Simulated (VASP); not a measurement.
Ca3Ge, 4 atoms in the cell. The cell holds a slab with vacuum, 4 atoms: a = 3.857 Å, b = 3.857 Å, c = 24.455 Å, α = 90.00°, β = 90.00°, γ = 90.00°. 

```yaml
Program: VASP 6.6.1
Task: single point
Functional: PBEsol
Potentials_or_basis: VASP PAW PBE potentials, release 64 (Ca_sv, Ge_d)
Cutoff: 520 eV
k_mesh: 8 × 8 × 1
Occupations: gaussian, width 0.1 eV
Spin: no spin polarisation
Dipole_correction: yes
Further_INCAR_settings: ALGO = Fast; EDIFF = 1e-06; NBANDS = 30
```

Potentials or basis: VASP PAW PBE potentials, release 64 (Ca_sv, Ge_d).

Command:

```sh
$ cat potpaw_PBE.64/Ca_sv/POTCAR potpaw_PBE.64/Ge_d/POTCAR > POTCAR
$ mpirun -np 1 vasp_std > vasp.out
```

Hardware: 1 thread of AMD EPYC 7R13 Processor (Zen 3) (shared host).

Problem. How long does it take, and how much memory?

Solution. Wall time 16 min on 1 thread of AMD EPYC 7R13 Processor (Zen 3), on a shared host, peak memory 0.48 GiB. Counts: scf iterations 69, k points 15.
